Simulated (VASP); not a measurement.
# TiBe2 (Fd-3m) in VASP: single point with PBE

Aim: the single point of TiBe2 with PBE.

All numbers are computed with VASP 6.6.1; they aren't measurements. Logs are shortened: lines on timing, memory, paths and dates and some standing lists are left out, and cuts for length are marked.

**1. The crystal as given**

It takes space group Fd-3m (No. 227, cubic). Conventional cell: a = 6.427 Å, b = 6.427 Å, c = 6.427 Å, α = 90.00°, β = 90.00°, γ = 90.00°. Around Ti (site symmetry -43m) lie 12 Be at 2.66 Å and 4 Ti at 2.78 Å. Be (site symmetry -3m) is surrounded by 6 Be at 2.27 Å.

The cell comes from a database or a generator and needn't be the stable form of this composition.

**2. Single point, PBE, collinear spin, typed start**

The input, INCAR:

```
SYSTEM = TiBe2
PREC = Accurate
ENCUT = 520
EDIFF = 1E-6
ISMEAR = 0
SIGMA = 0.1
LREAL = .FALSE.
LASPH = .TRUE.
NELM = 150
ALGO = Fast
ISIF = 2
LWAVE = .FALSE.
LCHARG = .FALSE.
ISPIN = 2
MAGMOM = 0.89 0.89 0 0 0 0
LORBIT = 11
LMAXMIX = 4
GGA = PE
NBANDS = 29
```

The input, KPOINTS:

```
Automatic mesh
0
G
  10 10 10
  0 0 0
```

The input, POSCAR:

```
TiBe2
1.0
    0.0000000000      3.2133990294      3.2133990294
    3.2133990294      0.0000000000      3.2133990294
    3.2133990294      3.2133990294      0.0000000000
Ti Be
2 4
Direct
    0.2500000000      0.2500000000      0.2500000000
    0.0000000000      0.0000000000      0.0000000000
    0.6250000000      0.1250000000      0.6250000000
    0.6250000000      0.6250000000      0.1250000000
    0.1250000000      0.6250000000      0.6250000000
    0.6250000000      0.6250000000      0.6250000000
```

Potentials or basis: VASP PAW PBE potentials, release 64 (Ti_sv, Be).

Run with:

```console
cat potpaw_PBE.64/Ti_sv/POTCAR potpaw_PBE.64/Be/POTCAR > POTCAR
mpirun -np 1 vasp_std > vasp.out
```

OUTCAR:

```text
SYSTEM = TiBe2
   PREC = Accurate
   ENCUT = 520
   EDIFF = 1E-6
   ISMEAR = 0
   LREAL = .FALSE.
   LASPH = .TRUE.
   NELM = 150
   ISIF = 2
   ISPIN = 2
   LORBIT = 11
   GGA = PE

 ion  position               nearest neighbor table
   1  0.250  0.250  0.250-   2 2.78   2 2.78   2 2.78   2 2.78
   2  0.000  0.000  0.000-   1 2.78   1 2.78   1 2.78   1 2.78
   3  0.625  0.125  0.625-   6 2.27   4 2.27   4 2.27   5 2.27   6 2.27   5 2.27
   4  0.625  0.625  0.125-   6 2.27   3 2.27   5 2.27   6 2.27   3 2.27   5 2.27
   5  0.125  0.625  0.625-   6 2.27   4 2.27   3 2.27   3 2.27   4 2.27   6 2.27
   6  0.625  0.625  0.625-   3 2.27   4 2.27   5 2.27   4 2.27   3 2.27   5 2.27

  LATTYP: Found a face centered cubic cell.
 ALAT       =     6.4267980588

  Lattice vectors:

 A1 = (   0.0000000000,   3.2133990294,   3.2133990294)
 A2 = (   3.2133990294,   0.0000000000,   3.2133990294)
 A3 = (   3.2133990294,   3.2133990294,   0.0000000000)

Analysis of symmetry for initial positions (statically):
=====================================================================
 Subroutine PRICEL returns:
 Original cell was already a primitive cell.

 Routine SETGRP: Setting up the symmetry group for a
 face centered cubic supercell.

 Subroutine GETGRP returns: Found 48 space group operations
 (whereof 24 operations were pure point group operations)
 out of a pool of 48 trial point group operations.

The static configuration has the point symmetry T_d .
 The point group associated with its full space group is O_h .

Analysis of symmetry for dynamics (positions and initial velocities):
=====================================================================
 Subroutine PRICEL returns:
 Original cell was already a primitive cell.

 Routine SETGRP: Setting up the symmetry group for a
 face centered cubic supercell.

 Subroutine GETGRP returns: Found 48 space group operations
 (whereof 24 operations were pure point group operations)
 out of a pool of 48 trial point group operations.

The dynamic configuration has the point symmetry T_d .
 The point group associated with its full space group is O_h .

Analysis of structural, dynamic, and magnetic symmetry:
=====================================================================
 Subroutine PRICEL returns:
 Original cell was already a primitive cell.

 Routine SETGRP: Setting up the symmetry group for a
 face centered cubic supercell.

 Subroutine GETGRP returns: Found 48 space group operations
 (whereof 24 operations were pure point group operations)
 out of a pool of 48 trial point group operations.

The overall configuration has the point symmetry T_d .
 The point group associated with its full space group is O_h .

 Subroutine INISYM returns: Found 48 space group operations
 (whereof 24 operations are pure point group operations),
 and found     1 'primitive' translations

----------------------------------------------------------------------------------------

                                     Primitive cell

  volume of cell :      66.3627

  direct lattice vectors                    reciprocal lattice vectors
     0.000000000  3.213399029  3.213399029    -0.155598479  0.155598479  0.155598479
     3.213399029  0.000000000  3.213399029     0.155598479 -0.155598479  0.155598479
     3.213399029  3.213399029  0.000000000     0.155598479  0.155598479 -0.155598479

  length of vectors
     4.544432489  4.544432489  4.544432489     0.269504470  0.269504470  0.269504470

  position of ions in fractional coordinates (direct lattice)
     0.250000000  0.250000000  0.250000000
     0.000000000  0.000000000  0.000000000
     0.625000000  0.125000000  0.625000000
     0.625000000  0.625000000  0.125000000
     0.125000000  0.625000000  0.625000000
     0.625000000  0.625000000  0.625000000

  ion indices of the primitive-cell ions
   primitive index   ion index
                 1           1
                 2           2
                 3           3
                 4           4
                 5           5
                 6           6

----------------------------------------------------------------------------------------

 KPOINTS: Automatic mesh
[... 51 lines left out ...]
   number of dos      NEDOS =    301   number of ions     NIONS =      6
   total plane-waves  NPLWV =  46656
   dimension x,y,z NGX =    36 NGY =   36 NGZ =   36
   dimension x,y,z NGXF=    72 NGYF=   72 NGZF=   72
   ions per type =               2   4
   NGX,Y,Z   is equivalent  to a cutoff of  13.17, 13.17, 13.17 a.u.
   NGXF,Y,Z  is equivalent  to a cutoff of  26.34, 26.34, 26.34 a.u.
 SYSTEM =  TiBe2
   PREC   = accura    normal or accurate (medium, high low for compatibility)
   ISTART =      0    job   : 0-new  1-cont  2-samecut
   ICHARG =      2    charge: 1-file 2-atom 10-const
   ISPIN  =      2    spin polarized calculation?
   LNONCOLLINEAR =      F non collinear calculations
   LSORBIT =      F    spin-orbit coupling
   LASPH  =      T    aspherical Exc in radial PAW
   ENCUT  =  520.0 eV  38.22 Ry    6.18 a.u.   8.45  8.45  8.45*2*pi/ulx,y,z
   NELM   =    150;   NELMIN=  2; NELMDL= -5     # of ELM steps
   EDIFF  = 0.1E-05   stopping-criterion for ELM
   LREAL  =      F    real-space projection
   EDIFFG = 0.1E-04   stopping-criterion for IOM
   NSW    =      0    number of steps for IOM
   IBRION =     -1    ionic relax: 0-MD 1-quasi-New 2-CG
   NFREE  =      0    steps in history (QN), initial steepest desc. (CG)
   ISIF   =      2    stress and relaxation
   ISYM   =      2    0-nonsym 1-usesym 2-fastsym
   POTIM  = 0.5000    time-step for ionic-motion
   TEBEG  =    0.0;   TEEND  =   0.0 temperature during run
   PSTRESS=    0.0 pullay stress
   NELECT =      32.0000    total number of electrons
   NUPDOWN=      -1.0000    fix difference up-down
   EMIN   =  10.00;   EMAX   =-10.00  energy-range for DOS
   EFERMI =   0.00;   METHOD = LEGACY
   ISMEAR =     0;   SIGMA  =   0.10  broadening in eV -4-tet -1-fermi 0-gaus
   EFERMI_NEDOS =   21; number of points for ismear=-14 and -15
   IALGO  =     68    algorithm
   IMIX   =      4    mixing-type and parameters
     AMIX     =   0.40;   BMIX     =  1.00
     AMIX_MAG =   1.60;   BMIX_MAG =  1.00
  volume/ion in A,a.u.               =      11.06        74.64
  Fermi-wavevector in a.u.,A,eV,Ry     =   1.283759  2.425953 22.422907  1.648037
  Thomas-Fermi vector in A             =   2.415993
   LORBIT       =     11    0 simple, 1 ext, 2 COOP (PROOUT), +10 PAW based schemes
   GGA     = PE    functional components
   LHFCALC =     F    Hartree Fock is set to
   AEXX    =    0.0000 exact exchange contribution
   IVDW    =     0    specifies the selected vdW correction
   LEPSILON=     F    determine dielectric tensor
   LRPA    =     F    only Hartree local field effects (RPA)
 spin polarized calculation
 RMM-DIIS sequential band-by-band and
 Gauss-broadening in eV      SIGMA  =   0.10
  energy-cutoff  :      520.00
  volume of cell :       66.36
 maximum number of plane-waves:      1816
 NGX is ok and might be reduce to    36
   NGX = 17   NGY = 17   NGZ = 17

 number of electron      32.0000008 magnetization       2.2397445

 Free energy of the ion-electron system (eV)
  ---------------------------------------------------
  ext. energy  EPLUGINS =         0.00000000
  ---------------------------------------------------
  free energy    TOTEN  =       -31.90154793 eV

  energy without entropy =      -31.88800288  energy(sigma->0) =      -31.89477541

 E-fermi :   7.0099     XC(G=0): -11.0800

 val. band max:        6.9967283624   @ k =   0.3000   0.2000   0.1000
 cond. band min:       7.0121993663   @ k =  -0.3000   0.4000   0.2000
 fundamental gap:      0.0154710039
 Fermi energy:         7.0099188967

 spin component 1

 k-point     1 :       0.0000    0.0000    0.0000
  band No.  band energies     occupation
      1     -49.7499      1.00000
      2     -49.6127      1.00000
      3     -26.0959      1.00000
      4     -26.0959      1.00000
      5     -26.0959      1.00000
      6     -25.8249      1.00000
[... 733 lines left out ...]
     27      14.5458      0.00000
     28      15.6610      0.00000

 [... further k-points ...]

 spin component 2

 k-point     1 :       0.0000    0.0000    0.0000
  band No.  band energies     occupation
      1     -49.0344      1.00000
      2     -48.9034      1.00000
      3     -25.3647      1.00000
      4     -25.3647      1.00000
      5     -25.3647      1.00000
      6     -25.1131      1.00000
[... 733 lines left out ...]
     27      14.7647      0.00000
     28      15.8827      0.00000

 [... further k-points ...]

 [bands above 28 left out]

------------------------ aborting loop because EDIFF is reached ----------------------------------------

  FORCE on cell =-STRESS in cart. coord.  units (eV):
  Direction    XX          YY          ZZ          XY          YZ          ZX
  --------------------------------------------------------------------------------------
  -------------------------------------------------------------------------------------
  Total        0.0313849      0.0313849      0.0313849      0.0000000      0.0000000     -0.0000000
  in kB        0.7577175      0.7577175      0.7577175      0.0000000      0.0000000     -0.0000000
  external PRESSURE =       0.7577175 kB  Pullay stress =       0.0000000 kB

 VOLUME and BASIS-vectors are now :
 -----------------------------------------------------------------------------
  energy-cutoff  :      520.00
  volume of cell :       66.36
      direct lattice vectors                 reciprocal lattice vectors
     0.000000000  3.213399029  3.213399029    -0.155598479  0.155598479  0.155598479
     3.213399029  0.000000000  3.213399029     0.155598479 -0.155598479  0.155598479
     3.213399029  3.213399029  0.000000000     0.155598479  0.155598479 -0.155598479

 POSITION                                       TOTAL-FORCE (eV/Angst)
 -----------------------------------------------------------------------------------
      1.60670      1.60670      1.60670        -0.000000     -0.000000     -0.000000
      0.00000      0.00000      0.00000         0.000000      0.000000      0.000000
      2.41005      4.01675      2.41005        -0.000000     -0.000000      0.000000
      2.41005      2.41005      4.01675        -0.000000     -0.000000      0.000000
      4.01675      2.41005      2.41005        -0.000000     -0.000000      0.000000
      4.01675      4.01675      4.01675        -0.000000     -0.000000      0.000000
 -----------------------------------------------------------------------------------
    total drift:                                0.000000     -0.000000     -0.000000

  FREE ENERGIE OF THE ION-ELECTRON SYSTEM (eV)
  ---------------------------------------------------
  free  energy   TOTEN  =       -31.9015479295 eV

  energy  without entropy=      -31.8880028836  energy(sigma->0) =      -31.89477541

 total charge

# of ion       s       p       d       tot
------------------------------------------
    1        2.210   6.161   1.912  10.283
    2        2.210   6.161   1.912  10.283
    3        0.426   0.692   0.000   1.118
    4        0.426   0.692   0.000   1.118
    5        0.426   0.692   0.000   1.118
    6        0.426   0.692   0.000   1.118
--------------------------------------------------
tot          6.122  15.092   3.823  25.037

 magnetization (x)

# of ion       s       p       d       tot
------------------------------------------
    1        0.013   0.050   0.740   0.804
    2        0.013   0.050   0.740   0.804
    3       -0.001   0.009   0.000   0.008
    4       -0.001   0.009   0.000   0.008
    5       -0.001   0.009   0.000   0.008
    6       -0.001   0.009   0.000   0.008
--------------------------------------------------
tot          0.023   0.136   1.481   1.640
```

Run time: 8.9 min. Hardware: 1 thread of Intel Xeon Platinum 8488C (Sapphire Rapids), shared host; peak memory 0.32 GiB.

What came out:

```
Free energy                                           : -31.9015 eV
Pressure                                              : 0.1 GPa
Band gap on the k mesh                                : none (metal or under the smearing width)
Net moment                                            : 2.24 μB per cell
Site moments                                          : Ti +0.80; Be +0.01 μB
Valence electrons inside the program's atomic spheres : Ti 10.28; Be 1.12
```

Levels at points of the mesh, in eV from the Fermi level:
Spin up:
```
           k point  band 14  band 15  band 16  band 17  band 18  band 19  band 20  band 21
(0.00, 0.00, 0.00)    -2.00    -2.00    -1.05    -1.05    -1.05     2.78     2.78     4.84
(0.50, 0.00, 0.00)    -1.09    -1.09    -0.50    -0.50    -0.47     1.96     1.96     2.67
(0.50, 0.50, 0.00)    -2.16    -0.16    -0.16     0.33     0.33     1.71     1.71     1.76
```
Spin down:
```tsv
k point	band 11	band 12	band 13	band 14	band 15	band 16	band 17	band 18	band 19	band 20
(0.00, 0.00, 0.00)	-1.68	-1.68	-1.68	-1.64	-1.64	-0.17	-0.17	-0.17	3.18	3.18
(0.50, 0.00, 0.00)	-2.14	-2.14	-2.12	-0.78	-0.78	0.49	0.49	0.60	2.58	2.58
(0.50, 0.50, 0.00)	-2.59	-2.59	-1.94	-1.94	0.72	0.72	0.99	0.99	2.04	2.04
```
